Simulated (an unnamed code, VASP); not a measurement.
# GaN: VASP beside the unnamed code, part 2 of 2

One calculation is typed for both programs; each brings its own data sets. How far apart do they land? The cell is taken from a series of runs on this material, whose earlier steps may have relaxed, scaled, displaced or heated it; both programs get it as it stands.

VASP 6.6.1 and the unnamed code.

So far: Starting point; VASP: zone-centre phonons, LDA.

## (3) the unnamed code: zone-centre phonons, LDA

Level of this step: the unnamed code beside VASP: Kohn-Sham DFT, plane waves, LDA (unnamed code).

The unnamed code runs on its PAW soft_1 files.

The same cell, functional (in two slightly different forms) and mesh now go to the unnamed code, which takes its cutoff from its data sets.

Contents of input.yaml:

```yaml
crystal:
  lattice:
    - [0.0, 2.2276025128, 2.2276025128]
    - [2.2276025128, 0.0, 2.2276025128]
    - [2.2276025128, 2.2276025128, 0.0]
  atoms:
    - { symbol: Ga, position: [0.0, 0.0, 0.0] }
    - { symbol: "N", position: [0.75, 0.75, 0.75] }
kpoints:
  mp_grid: { grid: [12, 12, 12] }
hamiltonian:
  xc: lda
  pseudopotentials: { kind: paw, paw: { folder: soft_1 }, xc_functional: pbe }
scf:
  occupations: { method: fixed }
output:
  eigenvalues: true
phonons:
  method: dfpt
  qmesh: [4, 4, 4]
  temperatures: { t_max: 1000, t_step: 50 }
  qpath:
    path:
      - [[0.0, 0.0, 0.0], [-0.5, -0.5, 0.0], [-0.375, -0.375, 0.25]]
      - [[-0.375, 0.0, 0.375], [0.0, 0.0, 0.0], [0.0, 0.0, 0.5], [-0.5, -0.25, 0.25], [-0.5, -0.5, 0.0]]
    npoints: 10
  non_analytic_term:
    high_frequency_dielectric_tensor: [[5.7577, 0.0, 0.0], [0.0, 5.7577, 0.0], [0.0, 0.0, 5.7577]]
    born_effective_charges:
      - { species: Ga, tensor: [[2.6321, 0.0, 0.0], [0.0, 2.6321, 0.0], [0.0, 0.0, 2.6321]] }
      - { species: "N", tensor: [[-2.6321, 0.0, 0.0], [0.0, -2.6321, 0.0], [0.0, 0.0, -2.6321]] }
    source: "zone-centre run at this cell"
```

Started as:

```bash
$ dft run input.yaml --threads 4 --pin off --max-ram 10240MiB --backend cpu --events-out ev --progress --plain --runs-dir out
```

Numbers of over 12 decimals in the logs are rounded to 6 here.

The program printed:

```text
Warning: phonons: the dynamical matrix that this run interpolates holds no multipole term above the dipole-dipole one, and a site of this crystal is no centre of inversion, so its interpolated transverse optical and acoustic branches and sound speeds can stay off near Gamma, and the density of states and the thermodynamics with them. What a run solves at a wave vector of phonons.qpoints, Gamma apart, where the deck admits one, is free of this, and under fd what a larger phonons.supercell samples
Engine: dft, x86_64-unknown-linux-gnu
Pseudopotentials: kind: paw
Pseudopotential: Ga, paw, valence charge 13, recommended cutoff 420 eV (normal), soft_1/Ga.paw
Pseudopotential: N, paw, valence charge 5, recommended cutoff 420 eV (normal), soft_1/N.paw
Functional definition: SPW92
  exchange = slater_x
  correlation = pw_c
Crystal: 2 atoms, lattice volume = 22.108 Å³
Basis set: ecut = 420 eV, 411 PW (Γ), exchange–correlation on 48×48×48 points (8 copies of the dense FFT grid, shifted against one another)
Bands: 13, of which v1, the nominal top of the filled ones, is band 9 counted from 1 (8 counted from 0)
Symmetry: 24 space group operations
k-points: 72 of 1728 (time reversal used)
Non-local potential: Ga, projectors of the file, l = 0: 2, l = 1: 2, l = 2: 3, l = 3: 1
Non-local potential: N, projectors of the file, l = 0: 2, l = 1: 2, l = 2: 1
PAW form: soft (Blöchl's): semilocal exchange-correlation on the pseudo side does not see the compensation charge
PAW frozen core: Ga, regenerated for the run's functional, and the local potential with it (the file was generated under x = pbe(κ = 0.804, μ = 0.219515), c = pbe(β = 0.066725))
PAW frozen core: N, regenerated for the run's functional, and the local potential with it (the file was generated under x = pbe(κ = 0.804, μ = 0.219515), c = pbe(β = 0.066725))
PAW one-centre angular grid: Ga, 590 points (default); XC on 64 Gauss nodes
PAW one-centre angular grid: N, 110 points (default); XC on 64 Gauss nodes
Initial density: superposition of atomic densities (chi_scale 0.1, normalization cell, long waves kept (reshape's long-wave potential 0.00 eV rms))
Initial wavefunctions: pseudopotential atomic-orbital guess
Functional: x = slater, c = lda
SCF iter   1: F=—  HF=-4082.731356 eV  |F-HF|=—  |Δ(HF+E_count)|=         —  Δρ=1.07e-1  dr2=2.22e0  ethr=3.10e-3  ⟨swp⟩=4.0  Hψ=4138  notcnv=0  defer=90
preconditioner: auto → none  [insulator: Δε(μ)=2.844 eV  Ē_g=19.318 eV  n_scr=8 (ndim 8)  ℏωp=33.5 eV  f_vac=0.000  ε∞_Penn≈4.0]
SCF iter   2: F=—  HF=-4082.215355 eV  |F-HF|=—  |Δ(HF+E_count)|=   5.16e-1  Δρ=5.88e-2  dr2=4.71e-1  ethr=3.10e-3  ⟨swp⟩=2.1  Hψ=2246  notcnv=0  defer=20
SCF iter   3: F=—  HF=-4082.098833 eV  |F-HF|=—  |Δ(HF+E_count)|=   1.17e-1  Δρ=1.90e-2  dr2=3.99e-2  ethr=2.62e-3  ⟨swp⟩=2.0  Hψ=1331  notcnv=0  defer=142
SCF iter   4: F=—  HF=-4082.090621 eV  |F-HF|=—  |Δ(HF+E_count)|=   8.21e-3  Δρ=7.72e-3  dr2=5.67e-3  ethr=2.22e-4  ⟨swp⟩=2.0  Hψ=1818  notcnv=0  defer=142
SCF iter   5: F=—  HF=-4082.087861 eV  |F-HF|=—  |Δ(HF+E_count)|=   2.76e-3  Δρ=8.66e-4  dr2=4.62e-5  ethr=3.15e-5  ⟨swp⟩=2.0  Hψ=1706  notcnv=0  defer=142
SCF iter   6: F=—  HF=-4082.087849 eV  |F-HF|=—  |Δ(HF+E_count)|=   1.26e-5  Δρ=1.30e-4  dr2=1.73e-6  ethr=2.56e-7  ⟨swp⟩=2.0  Hψ=1396  notcnv=0  defer=9
SCF iter   7: F=—  HF=-4082.087849 eV  |F-HF|=—  |Δ(HF+E_count)|=   3.19e-7  Δρ=1.20e-5  dr2=1.45e-8  ethr=9.58e-9  ⟨swp⟩=2.3  Hψ=1293  notcnv=0
SCF iter   8: F=—  HF=-4082.087849 eV  |F-HF|=—  |Δ(HF+E_count)|=   1.78e-9  Δρ=7.33e-7  dr2=7.14e-11  ethr=8.03e-11  ⟨swp⟩=2.0  Hψ=1308  notcnv=0
SCF iter   9: F=-4082.087849 eV  HF=-4082.087849 eV  |F-HF|=9.09e-13  |Δ(HF+E_count)|=  1.55e-11  Δρ=4.64e-8  dr2=1.84e-13  ethr=1.00e-12  ⟨swp⟩=6.1  Hψ=4873  notcnv=0
SCF 1 converged in 9 iterations: F = -4082.087849 eV  dr2 = 1.84e-13
  greatest PAW one-centre occupation: 0.996 electrons in one spin orbital (limit 2), on the Ga atom at site 0 (counted from 0), in its partial waves of l = 2
NSCF: frozen V_eff on 72 k-points
NSCF: frozen V_eff on 163 k-points
DFPT response loops at q = (0, 0, 0) (fractional): preconditioner auto → none (the input reference at scf.mixing.eps_inf says where Resta's filter doesn't serve); β = 0.50; Broyden in place of MSR1
NSCF: frozen V_eff on 1872 k-points
DFPT response loops at q = (0, 0, 0.25) (fractional): mixed as the last ones told, above
NSCF: frozen V_eff on 952 k-points
DFPT response loops at q = (0, 0, -0.5) (fractional): preconditioner auto → Resta (q_TF=auto, 2.636 Å⁻¹)  ε∞=5.5 (no band partly filled); β = 1.00, the filter's whole step (`scf.mixing.beta` (0.50) is not read by the response loops at its default; to damp them type it under 1.00, their step now; it binds the ground state too); Broyden in place of MSR1
NSCF: frozen V_eff on 1020 k-points
DFPT response loops at q = (0, 0.25, 0.25) (fractional): preconditioner auto → none (the input reference at scf.mixing.eps_inf says where Resta's filter doesn't serve); β = 0.50; Broyden in place of MSR1
NSCF: frozen V_eff on 3456 k-points
DFPT response loops at q = (0, 0.25, -0.5) (fractional): preconditioner auto → Resta (q_TF=auto, 2.636 Å⁻¹)  ε∞=5.5 (no band partly filled); β = 1.00, the filter's whole step (`scf.mixing.beta` (0.50) is not read by the response loops at its default; to damp them type it under 1.00, their step now; it binds the ground state too); Broyden in place of MSR1
NSCF: frozen V_eff on 1872 k-points
DFPT response loops at q = (0, 0.25, -0.25) (fractional): preconditioner auto → none (the input reference at scf.mixing.eps_inf says where Resta's filter doesn't serve); β = 0.50; Broyden in place of MSR1
NSCF: frozen V_eff on 560 k-points
DFPT response loops at q = (0, -0.5, -0.5) (fractional): preconditioner auto → Resta (q_TF=auto, 2.636 Å⁻¹)  ε∞=5.5 (no band partly filled); β = 1.00, the filter's whole step (`scf.mixing.beta` (0.50) is not read by the response loops at its default; to damp them type it under 1.00, their step now; it binds the ground state too); Broyden in place of MSR1
NSCF: frozen V_eff on 1020 k-points
DFPT response loops at q = (0.25, -0.5, -0.25) (fractional): preconditioner auto → none (the input reference at scf.mixing.eps_inf says where Resta's filter doesn't serve); β = 0.50; Broyden in place of MSR1
SCF converged after 9 iterations
Free energy (F): -4082.087849 eV
Harris-Foulkes:  -4082.087849 eV  (|F-HF|=9.09e-13)
Internal energy: -4082.087849 eV  (E = F + TS)
E sigma→0 (E₀):  -4082.087849 eV
Fermi energy:    9.805453 eV
--- Per-component energies (eV) ---
  E_band       = -4.801047
  E_kinetic    = 241.784214
  E_local      = -1390.187846  (includes V_loc(G=0)·N_el)
  E_nonlocal   = -51.791442
  E_hartree    = 883.351378
  E_xc         = -121.845963
  E_vxc        = -131.438444  (∫ρ·V_xc dr)
  E_paw        = -2039.316890  (= ΣΔE_a)
  E_vpaw       = -439.870910  (= ΣTr[D̂ρ^β])
  E_aug_tail   = 0.000639  (compensation charges beyond the density's cutoff)
  E_ewald      = -1605.890464
  E_core_change = 1.808525  (= ΣΔE_core)
  E_smearing   = -0.000000  (= −TS)
  E_closure    = 0.000000  (closes the sum)
  Σ components = -4082.087849   (vs F -4082.087849, Δ=0.00e0)
--- Band table (eV; the first three rows and the last of 72) ---
  k-point 0: bands = [... 5 lower, -3.4683, 9.8055, 9.8055, 9.8055, 11.7667, 20.1474, 20.1474, 20.1474]
  k-point 1: bands = [... 5 lower, -3.4695, 8.9955, 9.7253, 9.7253, 12.3903, 19.7771, 20.2706, 20.2706]
  k-point 2: bands = [... 5 lower, -3.4701, 7.5114, 9.5173, 9.5173, 13.3165, 19.0935, 20.5188, 20.5188]
  k-point 71: bands = [... 5 lower, -1.2721, 3.8936, 5.9120, 5.9422, 15.9946, 18.3826, 20.2309, 20.8609]
--- Phonons (Γ-DFPT): 2 representative perturbations + reference (Σ response iterations 6) ---
  ASR residual: 4.227e-5 → 0.000e0 eV/Å²; symmetrization residual: 9.842e-7 eV/Å²
  ASR residual per site (eV/Å²): 4.23e-5 1.04e-5
  Γ frequencies (cm⁻¹): 0.00 0.00 0.00 552.51 552.51 552.51
--- Phonons (arbitrary-q DFPT): 8 irreducible q on the 4×4×4 mesh ---
  q = [0.0000, 0.0000, 0.0000] (star 1, of the zone-centre solve; hermiticity 1.50e-7, symmetrization 1.99e-12): -0.00 -0.00 0.00 552.51 552.51 552.51
  q = [0.0000, 0.0000, 0.2500] (star 8, 2 solved perturbations on 936 of 1728 k-point pairs; hermiticity 1.28e-7, symmetrization 7.03e-13): 104.40 104.40 240.15 566.76 566.76 716.16
  q = [0.0000, 0.0000, -0.5000] (star 4, 2 solved perturbations on 476 of 1728 k-point pairs; hermiticity 1.24e-7, symmetrization 1.30e-12): 137.53 137.53 341.18 576.54 576.54 698.08
  q = [0.0000, 0.2500, 0.2500] (star 6, 4 solved perturbations in 1608 linear systems a pass and spin channel, the states on 510 of 1728 k-point pairs; hermiticity 1.53e-7, symmetrization 1.48e-13): 150.05 150.05 235.04 589.81 589.81 715.23
  q = [0.0000, 0.2500, -0.5000] (star 24, 4 solved perturbations in 5328 linear systems a pass and spin channel, the states on 1728 of 1728 k-point pairs; hermiticity 2.00e-7, symmetrization 1.50e-13): 173.52 215.52 309.20 598.80 629.58 691.40
  q = [0.0000, 0.2500, -0.2500] (star 12, 4 solved perturbations in 2892 linear systems a pass and spin channel, the states on 936 of 1728 k-point pairs; hermiticity 1.87e-7, symmetrization 1.27e-13): 148.42 215.42 284.81 579.64 630.76 696.31
  q = [0.0000, -0.5000, -0.5000] (star 3, 4 solved perturbations in 886 linear systems a pass and spin channel, the states on 280 of 1728 k-point pairs; hermiticity 1.75e-7, symmetrization 1.33e-13): 193.35 193.35 346.73 615.83 615.83 688.58
  q = [0.2500, -0.5000, -0.2500] (star 6, 4 solved perturbations in 1544 linear systems a pass and spin channel, the states on 510 of 1728 k-point pairs; hermiticity 1.78e-7, symmetrization 5.68e-13): 211.07 245.01 301.84 627.46 638.20 681.69
  sum rule: each row above includes the acoustic sum rule's correction from the zone centre's row sums; it moved no ω² by more than (0.45 cm⁻¹)²
  mesh force constants: q→R imaginary residual 4.32e-18; ASR residual 4.227e-5 → 0.000e0 eV/Å²; symmetrization residual 1.066e-14 eV/Å²
  interpolated dispersion: 63 rows × 6 modes
  density of states and harmonic sums: on the 24×24×24 q-mesh, interpolated from the force constants of a 4×4×4 supercell (with the dipole–dipole term of supplied tensors)
  largest difference from the sums on the solved wave vectors: F 8.66e-3 eV, S 1.27e-5 and C_V 3.97e-6 eV/K
  zero-point energy: 0.157479 eV/cell   skipped modes (ω ≤ 0): 3   left out of the sums: 3.62e-5 of the cell's modes: C_V's classical limit lies that fraction below 3 k_B per atom; for a crystal, a wire or a layer, F and S can be off by more, and a phonons.interpolated_qmesh denser along its periods is the remedy for the sampling
```

The job ended after 1.9 min (4 threads of Intel Xeon Platinum 8488C (Sapphire Rapids), shared host; peak memory 1.6 GiB).

## (4) Side by side

Known differences besides the potentials themselves: fixed occupations in the unnamed code, narrow Gaussian smearing in VASP; VASP's run holds the zone centre alone; the cutoff is 420 eV in the unnamed code and 600 eV in VASP; VASP's log shows a relativistic correction to its local exchange, the unnamed code's none. Total energies have different zeros and are not compared.

Compared:

```
                  quantity  unnamed  VASP  difference
optical mode 1 to 3 (cm⁻¹)   552.5  557.0     -0.81 %
```

Modes are paired by rising frequency, not by their patterns, so a pair may set unlike modes beside each other; they are those without the splitting of longitudinal modes.

## (5) What came out

```yaml
r_m_s_difference_of_the_optical_zone_centre_modes_each_program_s_sorted_by_frequency_zone_centre_phonons_lda: 4.5 cm⁻¹
difference_in_optical_mode_1_to_3_zone_centre_phonons_lda: -0.8 %
```

What this shows: The r.m.s. difference of the optical zone-centre modes, each program's sorted by frequency is 4.5 cm⁻¹ (zone-centre phonons, LDA). Among the rows given in per cent, the largest difference of the zone-centre phonons, LDA pair is in optical mode 1 to 3, -0.8 %. How closely two codes agree says nothing of how well the functional describes the real material.

[Lines on the potential files, build, host, timing and source positions are cut from VASP's logs without a mark.]

[Logs are printed without paths, hosts, clocks, repeated set-up lines and the standing remarks that a program may print on its own settings, such as how far it seeks lower states.]

[Hosts, paths, dates, database ids (printed as entryN), source tags and the programs' standing remarks are cut or masked in the printed files.]

[VASP runs that did not converge can be left out without a line of their own.]
